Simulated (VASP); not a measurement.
**LaB6: molecular dynamics**

How do the atoms of LaB6 move at these temperatures? The start is a cell from a database of measured crystal structures.

Main program and level: VASP 6.6.1; PBE with D3(BJ); plane waves and PAW (La, B).

Report form: the programs' logs are mostly left out.

### Step 1. The starting structure

The structure is cubic, space group Pm-3m (No. 221). The conventional cell has a = 4.157 Å, b = 4.157 Å, c = 4.157 Å, α = 90.00°, β = 90.00°, γ = 90.00°. Nearest to La lie 24 B at 3.05 Å. Nearest to B lie 6 B at 1.64 to 2.51 Å and 4 La at 3.05 Å. Farther neighbours are not listed.

Coordinates:

```
La B
1.0
     4.15700    0.00000    0.00000
     0.00000    4.15700    0.00000
     0.00000    0.00000    4.15700
La B
1 6
Direct
  0.00000 0.00000 0.00000
  0.50000 0.50000 0.80250
  0.50000 0.50000 0.19750
  0.50000 0.80250 0.50000
  0.80250 0.50000 0.50000
  0.50000 0.19750 0.50000
  0.19750 0.50000 0.50000
```

### Step 2. Relax the host

First cell and atoms are relaxed at a raised cutoff, so that later runs start from this functional's own cell.

The input, INCAR:

```
SYSTEM = LaB6
PREC = Accurate
ENCUT = 420
EDIFF = 1E-06
NELM = 120
ISMEAR = 0
SIGMA = 0.1
LREAL = .FALSE.
ALGO = Normal
GGA = PE
IVDW = 12
NBANDS = 21
LASPH = .TRUE.
LORBIT = 11
LWAVE = .FALSE.
LCHARG = .FALSE.
KPAR = 4
IBRION = 2
NSW = 40
ISIF = 3
EDIFFG = -0.02
POTIM = 0.4
```

The input, POSCAR:

```
LaB6
1.0
    4.1570000000      0.0000000000      0.0000000000
    0.0000000000      4.1570000000      0.0000000000
    0.0000000000      0.0000000000      4.1570000000
La B
1 6
Direct
    0.0000000000      0.0000000000      0.0000000000
    0.5000000000      0.5000000000      0.8025000000
    0.5000000000      0.5000000000      0.1975000000
    0.5000000000      0.8025000000      0.5000000000
    0.8025000000      0.5000000000      0.5000000000
    0.5000000000      0.1975000000      0.5000000000
    0.1975000000      0.5000000000      0.5000000000
```

The input, KPOINTS:

```
Automatic mesh
0
Gamma
5 5 5
0 0 0
```

Potentials, in the order of the species: La and B (PBE family, release 64).

Run with:

```sh
mpirun -np 4 vasp_std
```

Run time: 30 s. Hardware: 4 MPI ranks of Intel Xeon Platinum 8488C (Sapphire Rapids), shared host; peak memory 0.71 GiB; 94 s of CPU time.

This run has no spin polarisation. Its electron count is odd, so without a moment it is a metal by construction. The k-mesh is coarse for a metal. Dispersion corrections of this kind ignore metallic screening and tend to overbind metals. The run keeps the 48 symmetry operations of its start, so it cannot find a distortion of lower symmetry.

Step by step:

```tsv
step	energy less that of the first step (eV)	largest force (eV/Å)	pressure (GPa)	volume (Å³)
1	0.0000	0.5827	-4.62	71.84
2	0.0091	1.0060	2.78	69.40
3	-0.0363	0.1439	-1.32	70.66
4	-0.0394	0.0560	0.43	69.91
5	-0.0398	0.0046	-0.01	70.10
```

```tsv
conventional cell, symmetrised	before	after	change
a (Å)	4.157	4.123	-0.8 %
b (Å)	4.157	4.123	-0.8 %
c (Å)	4.157	4.123	-0.8 %
volume (Å³/atom)	10.26	10.01	-2.4 %
```

Final coordinates:

```xyz
7
Lattice="4.1232 0.0000 0.0000 0.0000 4.1232 0.0000 0.0000 0.0000 4.1232" Properties=species:S:1:pos:R:3 pbc="T T T"
La    0.0000    0.0000    0.0000
B     2.0616    2.0616    3.3010
B     2.0616    2.0616    0.8222
B     2.0616    3.3010    2.0616
B     3.3010    2.0616    2.0616
B     2.0616    0.8222    2.0616
B     0.8222    2.0616    2.0616
```

Numbers from this step:

| Item | Value |
| --- | --- |
| electronic cycles | 52 |
| electrons | 29 |
| free energy (TOTEN) | -50.8524 eV |
| energy at zero smearing | -50.8460 eV |
| Fermi energy | 8.693 eV |
| labelled metallic, from the levels on this mesh | yes |

The run ended after 5 ionic steps, 0.040 eV below its first step, once forces and stress met EDIFFG = -0.02.

### Step 3. Molecular dynamics

System of this step: LaB6. It takes space group Pm-3m (No. 221, cubic). Conventional cell: a = 4.123 Å, b = 4.123 Å, c = 4.123 Å, α = 90.00°, β = 90.00°, γ = 90.00°. Nearest to La lie 24 B at 3.03 Å. Nearest to B lie 6 B at 1.64 to 2.48 Å and 4 La at 3.03 Å. Farther neighbours are not listed.

Few k-points, a looser threshold and, at fixed cell, a modest cutoff make many steps affordable, at some cost in the accuracy of forces and more in that of pressure. The electronic smearing is set to the highest ionic temperature of the stage, and to no less than 300 K.

The input, INCAR:

```
SYSTEM = LaB6
PREC = Normal
ENCUT = 280
EDIFF = 1E-04
NELM = 120
ISMEAR = -1
SIGMA = 0.0259
LREAL = Auto
ALGO = VeryFast
GGA = PE
IVDW = 12
NBANDS = 80
LASPH = .TRUE.
LWAVE = .FALSE.
LCHARG = .FALSE.
KPAR = 4
IBRION = 0
NSW = 150
POTIM = 1
TEBEG = 100
TEEND = 100
ISYM = 0
ISIF = 2
NELMIN = 4
MAXMIX = 40
NBLOCK = 1
RANDOM_SEED = 402493 0 0
NWRITE = 1
MDALGO = 4
NHC_NCHAINS = 3
NHC_PERIOD = 40
```

The input, POSCAR:

```
LaB6
1.0
   -4.1232173331      4.1232173331      4.1232173331
    4.1232173331     -4.1232173331      4.1232173331
    4.1232173331      4.1232173331     -4.1232173331
La B
4 24
Direct
    0.0000000000      0.0000000000      0.0000000000
    0.5000000000      0.5000000000      0.0000000000
    0.5000000000      0.0000000000      0.5000000000
    0.0000000000      0.5000000000      0.5000000000
    0.6503000299      0.6503000299      0.5000000000
    0.1503000299      0.1503000299      0.5000000000
    0.1503000299      0.6503000299      0.0000000000
    0.6503000299      0.1503000299      0.0000000000
    0.3496999701      0.3496999701      0.5000000000
    0.8496999701      0.8496999701      0.5000000000
    0.8496999701      0.3496999701      0.0000000000
    0.3496999701      0.8496999701      0.0000000000
    0.6503000299      0.5000000000      0.6503000299
    0.1503000299      0.0000000000      0.6503000299
    0.1503000299      0.5000000000      0.1503000299
    0.6503000299      0.0000000000      0.1503000299
    0.5000000000      0.6503000299      0.6503000299
    0.0000000000      0.1503000299      0.6503000299
    0.0000000000      0.6503000299      0.1503000299
    0.5000000000      0.1503000299      0.1503000299
    0.3496999701      0.5000000000      0.3496999701
    0.8496999701      0.0000000000      0.3496999701
    0.8496999701      0.5000000000      0.8496999701
    0.3496999701      0.0000000000      0.8496999701
    0.5000000000      0.3496999701      0.3496999701
    0.0000000000      0.8496999701      0.3496999701
    0.0000000000      0.3496999701      0.8496999701
    0.5000000000      0.8496999701      0.8496999701
```

The input, KPOINTS:

```
Automatic mesh
0
Gamma
2 2 2
0 0 0
```

Run with:

```sh
mpirun -np 4 vasp_std
```

The job ended after 65 min (4 MPI ranks; peak memory 1.4 GiB; 3.5 h of CPU time).

Rows from the run:

```tsv
time (fs)	T (K)	potential (meV/atom)
1.0	100	0.0
11.0	39	7.8
21.0	47	7.2
31.0	65	5.8
41.0	75	5.8
51.0	47	9.9
61.0	66	8.3
71.0	73	8.2
80.0	72	9.4
90.0	71	10.3
100.0	55	13.2
110.0	76	11.7
120.0	112	8.8
130.0	83	13.3
140.0	81	14.4
150.0	117	11.0
```

Mean square displacement at the end: La 0.0025 Å², B 0.0024 Å².

Positions (Å) and forces (eV/Å) at 150.0 fs:

```xyz
28
Lattice="-4.123 4.123 4.123 4.123 -4.123 4.123 4.123 4.123 -4.123" Properties=species:S:1:pos:R:3:forces:R:3 pbc="T T T"
La    4.129   -4.084    4.085   -0.030   -0.177    0.062
La    0.010   -0.004    4.171   -0.073    0.013   -0.377
La    4.117    0.008    4.104    0.033   -0.060   -0.018
La    4.123   -0.044    0.046    0.005    0.181   -0.379
B     2.087    2.018    3.301   -0.278    0.258   -0.964
B     2.008    2.049   -0.845    0.421    0.301    0.067
B     6.196    2.045   -0.826    0.021    0.250   -0.471
B     2.038    6.196   -0.834   -0.333   -0.010   -0.124
B     2.047    2.071    0.816   -0.278   -0.032   -1.072
B     2.090    2.031    4.925   -0.053    0.436   -0.039
B     2.000    6.146    0.788    0.348    0.452    0.967
B     2.100   -2.095    4.923   -0.522    0.491    0.629
B     2.061    3.272    2.057   -0.422    0.783    0.297
B     6.193   -0.806    2.018   -0.215   -0.296    0.346
B     2.079   -0.787    2.028   -0.098   -1.443    0.005
B     2.067   -0.794    6.153   -0.264   -0.685    0.019
B     3.296    2.093    2.016   -0.001   -0.282    0.353
B     3.295    2.092   -2.036   -0.107   -0.129   -0.093
B    -0.837    2.053    6.154   -0.048    0.104   -0.233
B    -0.852    2.066    2.102    0.949   -0.033   -0.624
B     2.106    0.829    1.998   -0.445   -0.061    0.649
B     2.071    0.836    6.140   -0.038   -0.105    0.464
B     2.033    4.928    2.064    0.127    0.167   -0.197
B     6.181    0.829    2.064   -0.382    0.096   -0.288
B     0.807    2.033    2.017    0.128    0.142    0.821
B     0.814    2.079    6.118   -0.080   -0.136    0.441
B     4.928    2.087   -2.048    0.358   -0.015   -0.102
B     4.910    2.099    2.037    1.271   -0.192   -0.154
```

Numbers from this step:

| Property | Result |
| --- | --- |
| electronic cycles | 1676 |
| electrons | 116 |
| mean temperature over the second half | 81.25 K |
| mean potential energy over the second half | -7.171 eV/atom |

Second half of the stage. Table of pair distribution g(r) by r; read off at these points:

```tsv
r (Å)	B-B	B-La	La-La
0.04	0	0	0
0.21	0	0	0
0.47	0	0	0
0.64	0	0	0
0.90	0	0	0
1.07	0	0	0
1.24	0	0	0
1.50	0	0	0
1.67	3.75	0	0
1.76	12.9	0	0
1.84	0.406	0	0
2.10	0	0	0
2.27	0	0	0
2.53	0.684	0	0
2.70	0	0	0
2.87	0	0.363	0
3.13	6.87	4.26	0
3.30	0	0	0
3.47	0	0	0
3.73	0	0	0
3.90	0	0	0
4.07	3.53	0	6.46
4.16	2.58	0	9.56
4.33	0.116	3.60	0
4.50	3.49	2.11	0
4.76	0.725	0	0
4.93	0.07	0	0
5.10	1.10	0	0
5.19	4.59	0	0
5.36	0.009	0	0
5.53	1.94	0	0
5.79	4.00	3.44	10.3
5.96	0.214	0	1.25
```

Beyond half the shortest lattice vector, 3.6 Å, g(r) counts periodic images.

From every step, with the plain mean of all displacements taken off; figures from the saved frames alone differ a little. Table of mean square displacement by time:

```tsv
time (fs)	La (Å²)	B (Å²)
5	0	5.0e-4
10	2.0e-4	0.0013
15	3.0e-4	0.0017
20	6.0e-4	0.0019
25	9.0e-4	0.0017
30	0.0014	0.0014
35	0.0018	0.0011
40	0.0024	0.0012
45	0.0029	0.0016
50	0.0035	0.0018
55	0.0041	0.0016
60	0.0047	0.0015
65	0.0052	0.0014
70	0.0058	0.0011
75	0.0062	0.001
80	0.0066	0.0013
85	0.0069	0.0018
90	0.0071	0.0023
95	0.0072	0.0027
100	0.0072	0.0027
105	0.0071	0.0023
110	0.007	0.0016
115	0.0067	0.001
120	0.0063	0.0011
125	0.0059	0.0018
130	0.0054	0.0025
135	0.0049	0.0029
140	0.0043	0.0028
145	0.0036	0.0023
```

### Step 4. Summary of results

- stage 1 (nhc, 100 to 100 K): mean temperature over the second half 81.3 K

**Reading.** Over the second half of the last stage the temperature averages 81 K, against a target of 100 K at its end. The stage lasts 149 fs, and over its second half the mean square displacements average 0.0061 Å² for La and 0.0020 Å² for B. In the last stage all atoms vibrate about fixed places. The run is short and the cell small, so averages carry sampling noise and a crystal can overheat past its melting point. The mean temperature lies 19 % under its target: the short run had not settled, so its averages are not those of equilibrium. Pair distances beyond half the cell's width count periodic images.

[Lines on the potential files, build, host, timing and source positions are cut from VASP's logs without a mark.]

[Logs are printed without paths, hosts, clocks, repeated set-up lines and the standing remarks that a program may print on its own settings, such as how far it seeks lower states.]

[Hosts, paths, dates, database ids (printed as entryN), source tags and the programs' standing remarks are cut or masked in the printed files.]

[Runs that stopped without an error message from VASP are left out.]
